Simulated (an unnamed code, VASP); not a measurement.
# Cross-check of TaCl2O between VASP and the unnamed code, part 2 of 2

One calculation is typed for both programs; each brings its own data sets. How far apart do they land? Of the first pair: The structure shown is the start of the unnamed-code relaxation below; VASP solves that cell, so the two are compared at the walk's first step.

VASP 6.6.1 and the unnamed code.

So far: Starting point; the unnamed code: relaxation, PBE; VASP: single point, PBE, start cell, pair 1.

### 3. VASP: single point, PBE, start cell, pair 1 (continued)

Level of this step: PBE; plane waves and PAW (Ta_pv, Cl, O) (VASP).

Numbers of over 12 decimals in the logs are rounded to 6 here.

From OUTCAR (step 3):

```text
ion  position               nearest neighbor table
   1  0.500  0.000  0.315-   4 1.89   4 1.89   3 2.51   2 2.51   3 2.51   2 2.51
   2  0.000  0.000  0.371-   1 2.51   1 2.51
   3  0.000  0.000  0.259-   1 2.51   1 2.51
   4  0.500  0.500  0.315-   1 1.89   1 1.89

  LATTYP: Found a simple orthorhombic cell.
 ALAT       =     3.6451310000
 B/A-ratio  =     1.0353257537
 C/A-ratio  =     8.4220951181

 Subroutine GETGRP returns: Found  8 space group operations
 (whereof  4 operations were pure point group operations)

The static configuration has the point symmetry C_2v.
 The point group associated with its full space group is D_2h.

 Found     16 irreducible k-points:

   k-points           NKPTS =     16   k-points in BZ     NKDIM =     16   number of bands    NBANDS=     21

   dimension x,y,z NGX =    28 NGY =   28 NGZ =  240
   dimension x,y,z NGXF=    56 NGYF=   56 NGZF=  480

   ENCUT  =  520.0 eV  38.22 Ry    6.18 a.u.   6.78  7.02 57.08*2*pi/ulx,y,z

   NELECT =      31.0000    total number of electrons

 k-points in reciprocal lattice and weights: Automatic mesh
   0.00000000  0.00000000  0.00000000       0.020
   0.14285714  0.00000000  0.00000000       0.041
   0.28571429  0.00000000  0.00000000       0.041
   0.42857143  0.00000000  0.00000000       0.041
   0.00000000  0.14285714  0.00000000       0.041
   0.14285714  0.14285714  0.00000000       0.082
   0.28571429  0.14285714  0.00000000       0.082
   0.42857143  0.14285714  0.00000000       0.082
   0.00000000  0.28571429  0.00000000       0.041
[...]
0.28571429  0.42857143  0.00000000       0.082
   0.42857143  0.42857143  0.00000000       0.082

 dipolmoment           0.000000      0.000000      0.000000 electrons x Angstroem

 average (electrostatic) potential at core
       1 -47.5915       2-100.0285       3-100.0285       4 -79.6920

 E-fermi :  -2.7124

 k-point     1 :       0.0000    0.0000    0.0000
  band No.  band energies     occupation
    ...
     13      -6.9828      2.00000
     14      -6.5638      2.00000
     15      -6.2709      2.00000
     16      -3.7685      2.00000
     17      -2.6782      0.67034
     18      -2.0007      0.00000
     19      -0.3539      0.00000
     20      -0.3111      0.00000
     21       1.0588      0.00000

 k-point     2 :       0.1429    0.0000    0.0000
  band No.  band energies     occupation
    ...
     13      -6.8367      2.00000
     14      -6.8082      2.00000
     15      -6.3691      2.00000
     16      -3.2778      1.99998
     17      -2.6661      0.56719
     18      -2.1718      0.00004
     19      -0.6460      0.00000
     20       0.0954      0.00000
     21       1.4441      0.00000

 k-point     3 :       0.2857    0.0000    0.0000
  band No.  band energies     occupation
    ...
     11      -7.3430      2.00000
     12      -7.0278      2.00000
     13      -6.7598      2.00000
     14      -6.6723      2.00000
     15      -6.6035      2.00000
     16      -2.6144      0.24702
     17      -2.5821      0.13760
     18      -2.5313      0.05208
     19      -0.5387      0.00000
     20       0.8089      0.00000
    ...

  Total       -3.2874555      6.4505578      0.5888532      0.0000000      0.0000000      0.0000000
  in kB      -12.4719364     24.4721019      2.2339891      0.0000000      0.0000000      0.0000000
  external PRESSURE =       4.7447182 kB  Pullay stress =       0.0000000 kB

  energy-cutoff  :      520.00
  volume of cell :      422.32
      direct lattice vectors                 reciprocal lattice vectors
     3.645131000  0.000000000  0.000000000     0.274338563  0.000000000  0.000000000
     0.000000000  3.773898000  0.000000000     0.000000000  0.264978015  0.000000000
     0.000000000  0.000000000 30.699640000     0.000000000  0.000000000  0.032573672

 POSITION                                       TOTAL-FORCE (eV/Angst)
 -----------------------------------------------------------------------------------
      1.82256      0.00000      9.66470         0.000000      0.000000      0.000000
      0.00000      0.00000     11.38961         0.000000      0.000000      0.186050
      0.00000      0.00000      7.93979         0.000000      0.000000     -0.186050
      1.82256      1.88695      9.66470         0.000000      0.000000     -0.000000
 -----------------------------------------------------------------------------------
    total drift:                                0.000898      0.000000      0.000013

  FREE ENERGIE OF THE ION-ELECTRON SYSTEM (eV)
  ---------------------------------------------------
  free  energy   TOTEN  =       -27.3566416309 eV

  energy  without entropy=      -27.3477908669  energy(sigma->0) =      -27.35221625

 vacuum level on the upper side and lower side of the slab         1.574         1.574

 total charge
# of ion       s       p       d       tot
------------------------------------------
    1        0.303   6.258   2.220   8.781
    2        1.600   3.523   0.000   5.123
    3        1.600   3.523   0.000   5.123
    4        1.582   3.534   0.000   5.117
--------------------------------------------------
tot          5.086  16.838   2.220  24.144

[... 3 further parts left out ...]
```

### 4. Side by side

Known differences besides the potentials themselves: the unnamed code cuts the interaction across the vacuum, VASP repeats the sheet with a dipole correction (LDIPOL); the data sets hold 33 valence electrons in the unnamed code (on its default PAW (the set named soft_2) files) and 31 in VASP; the cutoff is 420 eV in the unnamed code and 520 eV in VASP. Total energies have different zeros and are not compared.

Forces (eV/Å; atoms numbered as in POSCAR):

```csv
atom,"unnamed code x, y, z","VASP x, y, z"
Ta1,"0.000, 0.000, 0.000","0.000, 0.000, 0.000"
Cl2,"0.000, 0.000, 0.179","0.000, 0.000, 0.186"
Cl3,"0.000, 0.000, -0.179","0.000, 0.000, -0.186"
O4,"0.000, 0.000, 0.000","0.000, 0.000, 0.000"
```

The forces differ by 2.8 meV/Å r.m.s., which is 3.7 % of the r.m.s. force of 0.076 eV/Å (both taken over all components). Where the cell holds vacuum, a pressure given here is an average over it and none of the material.

### 5. The unnamed code: relaxation, PBE

This run makes the geometry at which the two programs are then compared.

The structure compared here is the end of the unnamed-code relaxation.

This is the run of step 2 again, met here at its other cell.

### 6. VASP: single point, PBE, relaxed cell, pair 2

The same cell, functional, mesh and smearing now go to VASP, with its own data sets.

INCAR

```
SYSTEM = TaCl2O
PREC = Accurate
ENCUT = 520
EDIFF = 1E-06
NELM = 120
ISMEAR = -1
SIGMA = 0.05
LREAL = .FALSE.
ALGO = Normal
GGA = PE
NBANDS = 21
LASPH = .TRUE.
LORBIT = 11
LWAVE = .FALSE.
LCHARG = .FALSE.
ISIF = 2
LDIPOL = .TRUE.
IDIPOL = 3
DIPOL = 0.5 0.5 0.315
LVHAR = .TRUE.
GGA_COMPAT = .FALSE.
NELMDL = -8
```

POSCAR

```
TaCl2O
1.0
    3.2444575771      0.0000000000      0.0000000000
    0.0000000000      3.8700485724      0.0000000000
    0.0000000000      0.0000000000     30.6996400303
Ta Cl O
1 2 1
Direct
    0.5000000000      0.0000000000      0.3148146900
    0.0000000000      0.0000000000      0.3761458570
    0.0000000000      0.0000000000      0.2534835231
    0.5000000000      0.5000000000      0.3148146900
```

KPOINTS

```
Automatic mesh
0
Gamma
7 7 1
0 0 0
```

PAW data sets: Ta_pv, Cl and O (PBE family, release 64).

The run is started by

```
> mpirun -np 1 vasp_std
```

The log of the run:

```text
[... set-up lines as in an earlier step ...]
 entering main loop
       N       E                     dE             d eps       ncg     rms          rms(c)
DAV:   1     0.258555772370E+03    0.25856E+03   -0.12484E+04   808   0.106E+03
DAV:   2     0.122630856438E+02   -0.24629E+03   -0.23790E+03  1017   0.224E+02
DAV:   3    -0.302178227644E+02   -0.42481E+02   -0.42010E+02   807   0.101E+02
DAV:   4    -0.315676144421E+02   -0.13498E+01   -0.13367E+01   928   0.204E+01
[...]
DAV:  26    -0.277081775704E+02   -0.27060E-05   -0.92304E-08   502   0.744E-04    0.459E-04
DAV:  27    -0.277081787029E+02   -0.11325E-05   -0.36440E-08   506   0.521E-04    0.177E-04
DAV:  28    -0.277081790871E+02   -0.38417E-06   -0.16540E-08   506   0.321E-04
   1 F= -.27708179E+02 E0= -.27705562E+02  d E =-.523513E-02
```

Parts of OUTCAR (step 6):

```text
  Total       -0.0801098      0.2737143     -0.0047619      0.0000000      0.0000000      0.0000000
  in kB       -0.3329696      1.1376699     -0.0197924      0.0000000      0.0000000      0.0000000
  external PRESSURE =       0.2616360 kB  Pullay stress =       0.0000000 kB

 POSITION                                       TOTAL-FORCE (eV/Angst)
 -----------------------------------------------------------------------------------
      1.62223      0.00000      9.66470         0.000000      0.000000     -0.000000
      0.00000      0.00000     11.54754         0.000000      0.000000      0.012712
      0.00000      0.00000      7.78185         0.000000      0.000000     -0.012712
      1.62223      1.93502      9.66470         0.000000      0.000000      0.000000
 -----------------------------------------------------------------------------------
    total drift:                                0.000000     -0.000000     -0.000004

  FREE ENERGIE OF THE ION-ELECTRON SYSTEM (eV)
  ---------------------------------------------------
  free  energy   TOTEN  =       -27.7081790871 eV

  energy  without entropy=      -27.7029439570  energy(sigma->0) =      -27.70556152

[... 1 part as in an earlier step ...]

[... 2 further parts left out ...]
[key lines of the parts left out:]
E-fermi :  -2.7815
```

### 7. Comparison

What differs besides the data sets and the points named for the pairs above, as far as they apply: the data sets hold 33 valence electrons in the unnamed code (on its default PAW (the set named soft_2) files) and 31 in VASP. Total energies have different zeros and are not compared.

The largest component of a force difference here is 6 meV/Å. Where the cell holds vacuum, a pressure given here is an average over it and none of the material.

### 8. Results

```
r.m.s. force difference (single point, PBE, start cell, pair 1)   : 2.8 meV/Å
r.m.s. force difference (single point, PBE, relaxed cell, pair 2) : 2.6 meV/Å
```

What this shows: The r.m.s. force difference is 2.8 meV/Å (single point, PBE, start cell, pair 1), within the 12 meV/Å picked in this series as the mark of a large difference. The data sets hold unlike numbers of valence electrons (33 in the unnamed code and 31 in VASP), so part of the differences may come from the potentials. Such differences can come from data sets, numerical settings and the points named under the comparisons, not from the functional's error against experiment.

[Lines on the potential files, build, host, timing and source positions are cut from VASP's logs without a mark.]

[Logs are printed without paths, hosts, clocks, repeated set-up lines and the standing remarks that a program may print on its own settings, such as how far it seeks lower states.]

[Hosts, paths, dates, database ids (printed as entryN), source tags and the programs' standing remarks are cut or masked in the printed files.]

[VASP runs that did not converge can be left out without a line of their own.]
